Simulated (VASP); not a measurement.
# CrTe2 (P-3m1) in VASP: single point with PBEsol

Aim: the single point of CrTe2 with PBEsol.

All numbers are computed with VASP 6.6.1; they aren't measurements. Logs are shortened: lines on timing, memory, paths and dates and some standing lists are left out, and cuts for length are marked.

## (1) The cell of the first run

The structure is trigonal, space group P-3m1 (No. 164). The conventional cell has a = 3.863 Å, b = 3.863 Å, c = 6.200 Å, α = 90.00°, β = 90.00°, γ = 120.00°. Within 3.6 Å of Cr (site symmetry -3m) lie 6 Te at 2.71 Å. Within 3.6 Å of Te (site symmetry 3m) lie 3 Cr at 2.71 Å.

## (2) Single point, PBEsol, collinear spin, antiferromagnetic start

INCAR

```
ALGO = Normal
EDIFF = 1E-6
ENCUT = 500
GGA = PS
GGA_COMPAT = False
ISIF = 2
ISMEAR = 0
ISPIN = 2
LASPH = True
LCHARG = False
LMAXMIX = 4
LORBIT = 11
LREAL = False
LWAVE = False
MAGMOM = 2 -2 0 0 0 0
NBANDS = 37
NELM = 200
PREC = Accurate
SIGMA = 0.1
```

KPOINTS

```
k-points
0
Gamma
  6 6 2
```

POSCAR

```
CrTe2
1.0
    3.8632595900      0.0000000000      0.0000000000
   -1.9316297950      3.3456809460      0.0000000000
    0.0000000000      0.0000000000     12.3991064240
Cr Te
2 4
Direct
    0.0000000000      0.0000000000      0.2500000000
    0.0000000000      0.0000000000      0.7500000000
    0.3333333300      0.6666666700      0.1260622650
    0.6666666700      0.3333333300      0.3739377350
    0.3333333300      0.6666666700      0.6260622650
    0.6666666700      0.3333333300      0.8739377350
```

Potentials or basis: VASP PAW PBE potentials, release 64 (Cr_pv, Te).

Started as:

```sh
$ cat potpaw_PBE.64/Cr_pv/POTCAR potpaw_PBE.64/Te/POTCAR > POTCAR
$ mpirun -np 1 vasp_std > vasp.out
```

OUTCAR:

```text
EDIFF = 1E-6
   ENCUT = 500
   GGA = PS
   ISIF = 2
   ISMEAR = 0
   ISPIN = 2
   LASPH = True
   LORBIT = 11
   LREAL = False
   NELM = 200
   PREC = Accurate

 ion  position               nearest neighbor table
   1  0.000  0.000  0.250-   3 2.71   4 2.71   3 2.71   4 2.71   4 2.71   3 2.71
   2  0.000  0.000  0.750-   5 2.71   6 2.71   5 2.71   6 2.71   6 2.71   5 2.71
   3  0.333  0.667  0.126-   1 2.71   1 2.71   1 2.71
   4  0.667  0.333  0.374-   1 2.71   1 2.71   1 2.71
   5  0.333  0.667  0.626-   2 2.71   2 2.71   2 2.71
   6  0.667  0.333  0.874-   2 2.71   2 2.71   2 2.71

  LATTYP: Found a hexagonal cell.
 ALAT       =     3.8632595900
 C/A-ratio  =     3.2094934692

  Lattice vectors:

 A1 = (   3.8632595900,   0.0000000000,   0.0000000000)
 A2 = (  -1.9316297950,   3.3456809460,   0.0000000000)
 A3 = (   0.0000000000,   0.0000000000,  12.3991064240)

Analysis of symmetry for initial positions (statically):
=====================================================================
 Subroutine PRICEL returns following result:

  LATTYP: Found a hexagonal cell.
 ALAT       =     3.8632595900
 C/A-ratio  =     1.6047467346
[... 12 lines left out ...]
 Subroutine GETGRP returns: Found 12 space group operations
 (whereof 12 operations were pure point group operations)
 out of a pool of 24 trial point group operations.

The static configuration has the point symmetry D_3d.

Analysis of symmetry for dynamics (positions and initial velocities):
=====================================================================
 Subroutine PRICEL returns following result:

  LATTYP: Found a hexagonal cell.
 ALAT       =     3.8632595900
 C/A-ratio  =     1.6047467346
[... 12 lines left out ...]
 Subroutine GETGRP returns: Found 12 space group operations
 (whereof 12 operations were pure point group operations)
 out of a pool of 24 trial point group operations.

The dynamic configuration has the point symmetry D_3d.

Analysis of structural, dynamic, and magnetic symmetry:
=====================================================================
 Subroutine PRICEL returns following result:

  LATTYP: Found a hexagonal cell.
 ALAT       =     3.8632595900
 C/A-ratio  =     1.6047467346
[... 12 lines left out ...]
 Subroutine GETGRP returns: Found 12 space group operations
 (whereof 12 operations were pure point group operations)
 out of a pool of 24 trial point group operations.

The overall configuration has the point symmetry D_3d.

 Subroutine INISYM returns: Found 12 space group operations
 (whereof 12 operations are pure point group operations),
 and found     2 'primitive' translations

----------------------------------------------------------------------------------------

                                     Primitive cell

  volume of cell :      80.1307

  direct lattice vectors                    reciprocal lattice vectors
     3.863259590  0.000000000  0.000000000     0.258848772  0.149446408  0.000000000
    -1.931629795  3.345680946  0.000000000     0.000000000  0.298892816  0.000000000
     0.000000000  0.000000000  6.199553212     0.000000000  0.000000000  0.161301946

  length of vectors
     3.863259590  3.863259590  6.199553212     0.298892816  0.298892816  0.161301946

  position of ions in fractional coordinates (direct lattice)
     0.000000000  0.000000000  0.500000000
     0.333333330  0.666666670  0.252124530
     0.666666670  0.333333330  0.747875470

  ion indices of the primitive-cell ions
   primitive index   ion index
                 1           1
                 2           3
                 3           4

----------------------------------------------------------------------------------------

 KPOINTS: k-points

Automatic generation of k-mesh.
 Grid dimensions read from file:
 generate k-points for:    6    6    2

 Generating k-lattice:

  Cartesian coordinates                     Fractional coordinates (reciprocal lattice)
     0.043141462  0.024907735  0.000000000     0.166666667 -0.000000000  0.000000000
[... 25 lines left out ...]
  0.333333  0.000000  0.500000      6.000000
  0.500000  0.000000  0.500000      3.000000
  0.166667  0.166667  0.500000      6.000000
  0.333333  0.166667  0.500000     12.000000
  0.333333  0.333333  0.500000      2.000000
   k-points           NKPTS =     14   k-points in BZ     NKDIM =     14   number of bands    NBANDS=     37
   number of dos      NEDOS =    301   number of ions     NIONS =      6
   total plane-waves  NPLWV =  70560
   dimension x,y,z NGX =    28 NGY =   28 NGZ =   90
   dimension x,y,z NGXF=    56 NGYF=   56 NGZF=  180
   ions per type =               2   4
   NGX,Y,Z   is equivalent  to a cutoff of  12.05, 12.05, 12.07 a.u.
   NGXF,Y,Z  is equivalent  to a cutoff of  24.10, 24.10, 24.13 a.u.
 SYSTEM =  unknown system
   PREC   = accura    normal or accurate (medium, high low for compatibility)
   ISTART =      0    job   : 0-new  1-cont  2-samecut
   ICHARG =      2    charge: 1-file 2-atom 10-const
   ISPIN  =      2    spin polarized calculation?
   LNONCOLLINEAR =      F non collinear calculations
   LSORBIT =      F    spin-orbit coupling
   LASPH  =      T    aspherical Exc in radial PAW
   ENCUT  =  500.0 eV  36.75 Ry    6.06 a.u.   7.04  7.04 22.61*2*pi/ulx,y,z
   NELM   =    200;   NELMIN=  2; NELMDL= -5     # of ELM steps
   EDIFF  = 0.1E-05   stopping-criterion for ELM
   LREAL  =      F    real-space projection
   EDIFFG = 0.1E-04   stopping-criterion for IOM
   NSW    =      0    number of steps for IOM
   IBRION =     -1    ionic relax: 0-MD 1-quasi-New 2-CG
   NFREE  =      0    steps in history (QN), initial steepest desc. (CG)
   ISIF   =      2    stress and relaxation
   ISYM   =      2    0-nonsym 1-usesym 2-fastsym
   POTIM  = 0.5000    time-step for ionic-motion
   TEBEG  =    0.0;   TEEND  =   0.0 temperature during run
   PSTRESS=    0.0 pullay stress
   NELECT =      48.0000    total number of electrons
   NUPDOWN=      -1.0000    fix difference up-down
   EMIN   =  10.00;   EMAX   =-10.00  energy-range for DOS
   EFERMI =   0.00;   METHOD = LEGACY
   ISMEAR =     0;   SIGMA  =   0.10  broadening in eV -4-tet -1-fermi 0-gaus
   EFERMI_NEDOS =   21; number of points for ismear=-14 and -15
   IALGO  =     38    algorithm
   IMIX   =      4    mixing-type and parameters
     AMIX     =   0.40;   BMIX     =  1.00
     AMIX_MAG =   1.60;   BMIX_MAG =  1.00
  volume/ion in A,a.u.               =      26.71       180.25
  Fermi-wavevector in a.u.,A,eV,Ry     =   1.095332  2.069877 16.323610  1.199751
  Thomas-Fermi vector in A             =   2.231653
   LORBIT       =     11    0 simple, 1 ext, 2 COOP (PROOUT), +10 PAW based schemes
   GGA     = PS    functional components
   LHFCALC =     F    Hartree Fock is set to
   AEXX    =    0.0000 exact exchange contribution
   IVDW    =     0    specifies the selected vdW correction
   LEPSILON=     F    determine dielectric tensor
   LRPA    =     F    only Hartree local field effects (RPA)
 spin polarized calculation
 Gauss-broadening in eV      SIGMA  =   0.10
  energy-cutoff  :      500.00
  volume of cell :      160.26
 maximum number of plane-waves:      4088
   NGX = 15   NGY = 15   NGZ = 45

 number of electron      47.9999983 magnetization       0.0000000

 number of electron      47.9999983 magnetization      -0.0000000

 Free energy of the ion-electron system (eV)
  ---------------------------------------------------
  ext. energy  EPLUGINS =         0.00000000
  ---------------------------------------------------
  free energy    TOTEN  =       -35.31866126 eV

  energy without entropy =      -35.29342776  energy(sigma->0) =      -35.30604451

 E-fermi :   5.9620     XC(G=0):  -9.9207

 val. band max:        5.9362172617   @ k =   0.1667   0.0000   0.0000
 cond. band min:       6.0882442273   @ k =   0.3333   0.0000   0.5000
 fundamental gap:      0.1520269656
 Fermi energy:         5.9620435868

 spin component 1

 k-point     1 :       0.0000    0.0000    0.0000
  band No.  band energies     occupation
      1     -37.6771      1.00000
      2     -37.6595      1.00000
      3     -37.6595      1.00000
      4     -34.9090      1.00000
      5     -34.8439      1.00000
      6     -34.8439      1.00000
[... 535 lines left out ...]
     35      12.2694      0.00000
     36      13.2206      0.00000
 Fermi energy:         5.9620435868

 spin component 2

 k-point     1 :       0.0000    0.0000    0.0000
  band No.  band energies     occupation
      1     -37.6771      1.00000
      2     -37.6595      1.00000
      3     -37.6595      1.00000
      4     -34.9090      1.00000
      5     -34.8439      1.00000
      6     -34.8439      1.00000
[... 535 lines left out ...]
     35      12.2694      0.00000
     36      13.2206      0.00000
 [bands above 36 left out]

------------------------ aborting loop because EDIFF is reached ----------------------------------------

  FORCE on cell =-STRESS in cart. coord.  units (eV):
  Direction    XX          YY          ZZ          XY          YZ          ZX
  --------------------------------------------------------------------------------------
  -------------------------------------------------------------------------------------
  Total       -3.3209456     -3.3209456     -3.9711546     -0.0000000      0.0000000     -0.0000000
  in kB      -33.2004172    -33.2004172    -39.7007376     -0.0000000      0.0000000     -0.0000000
  external PRESSURE =     -35.3671907 kB  Pullay stress =       0.0000000 kB

 VOLUME and BASIS-vectors are now :
 -----------------------------------------------------------------------------
  energy-cutoff  :      500.00
  volume of cell :      160.26
      direct lattice vectors                 reciprocal lattice vectors
     3.863259590  0.000000000  0.000000000     0.258848772  0.149446408  0.000000000
    -1.931629795  3.345680946  0.000000000     0.000000000  0.298892816  0.000000000
     0.000000000  0.000000000 12.399106424     0.000000000  0.000000000  0.080650973

 POSITION                                       TOTAL-FORCE (eV/Angst)
 -----------------------------------------------------------------------------------
      0.00000      0.00000      3.09978         0.000000     -0.000000      0.000000
      0.00000      0.00000      9.29933         0.000000      0.000000      0.000000
     -0.00000      2.23045      1.56306         0.000000     -0.000000      0.259437
      1.93163      1.11523      4.63649        -0.000000      0.000000     -0.259437
     -0.00000      2.23045      7.76261         0.000000     -0.000000      0.259437
      1.93163      1.11523     10.83605        -0.000000      0.000000     -0.259437
 -----------------------------------------------------------------------------------
    total drift:                               -0.000000     -0.000000      0.000000

  FREE ENERGIE OF THE ION-ELECTRON SYSTEM (eV)
  ---------------------------------------------------
  free  energy   TOTEN  =       -35.3186612626 eV

  energy  without entropy=      -35.2934277555  energy(sigma->0) =      -35.30604451

 total charge

# of ion       s       p       d       tot
------------------------------------------
    1        0.278   6.234   4.134  10.646
    2        0.278   6.234   4.134  10.646
    3        1.386   1.937   0.037   3.361
    4        1.386   1.937   0.037   3.361
    5        1.386   1.937   0.037   3.361
    6        1.386   1.937   0.037   3.361
--------------------------------------------------
tot          6.099  20.217   8.417  34.734

 magnetization (x)

# of ion       s       p       d       tot
------------------------------------------
    1        0.041   0.029   2.763   2.833
    2       -0.041  -0.029  -2.763  -2.833
    3       -0.002  -0.163   0.007  -0.158
    4       -0.002  -0.163   0.007  -0.158
    5        0.002   0.163  -0.007   0.158
    6        0.002   0.163  -0.007   0.158
--------------------------------------------------
tot          0.000   0.000   0.000   0.000
```

Wall time 5.8 min (1 thread of Intel Xeon 8259CL, shared host); peak memory 0.37 GiB.

Results:

```yaml
Free_energy: -35.3187 eV
Pressure: -3.5 GPa
Largest_force: 0.259 eV/Å
Band_gap_on_the_k_mesh: zero (filled and empty bands overlap)
Net_moment: 0.00 μB per cell
Site_moments: Cr +2.83, -2.83; Te -0.16, +0.16 (each value once) μB
Valence_electrons_inside_the_program's_atomic_spheres: Cr 10.65; Te 3.36
```

Forces in eV/Å, atoms in the order of the input:
```
Cr   0.000  0.000  0.000
Cr   0.000  0.000  0.000
Te   0.000  0.000  0.259
Te   0.000  0.000 -0.259
Te   0.000  0.000  0.259
Te   0.000  0.000 -0.259
```

Levels at points of the mesh, in eV from the Fermi level:
Spin up:
```csv
k point,band 22,band 23,band 24,band 25,band 26,band 27
"(0.00, 0.00, 0.00)",0.72,1.02,1.02,1.33,1.37,1.37
"(0.50, 0.00, 0.00)",-0.88,-0.76,-0.60,-0.60,1.03,1.77
"(0.00, 0.00, 0.50)",0.80,0.80,0.92,0.92,1.37,1.37
"(0.50, 0.00, 0.50)",-1.03,-0.82,-0.76,-0.57,1.06,1.92
```
Spin down:
| k point | band 20 | band 21 | band 22 | band 23 | band 24 | band 25 | band 26 | band 27 | band 28 | band 29 |
| --- | --- | --- | --- | --- | --- | --- | --- | --- | --- | --- |
| (0.00, 0.00, 0.00) | -0.52 | 0.72 | 0.72 | 1.02 | 1.02 | 1.33 | 1.37 | 1.37 | 1.85 | 2.65 |
| (0.50, 0.00, 0.00) | -1.33 | -1.01 | -0.88 | -0.76 | -0.60 | -0.60 | 1.03 | 1.77 | 1.99 | 2.14 |
| (0.00, 0.00, 0.50) | -0.08 | 0.35 | 0.80 | 0.80 | 0.92 | 0.92 | 1.37 | 1.37 | 1.97 | 2.69 |
| (0.50, 0.00, 0.50) | -1.11 | -1.10 | -1.03 | -0.82 | -0.76 | -0.57 | 1.06 | 1.92 | 2.01 | 2.12 |

Caveat: the cell stands under tension; the antiferromagnetic order is the one typed at the start, and another may lie lower; the PAW data sets were made with another functional, which shifts forces and pressure a little; spin-orbit coupling is left out, which moves the levels of the heavy elements; this functional lacks dispersion, which binds layers or chains, so the pressure and a relaxed spacing across them are unreliable.

The gap in the log of VASP goes by the Fermi energy; the results here count the filled bands.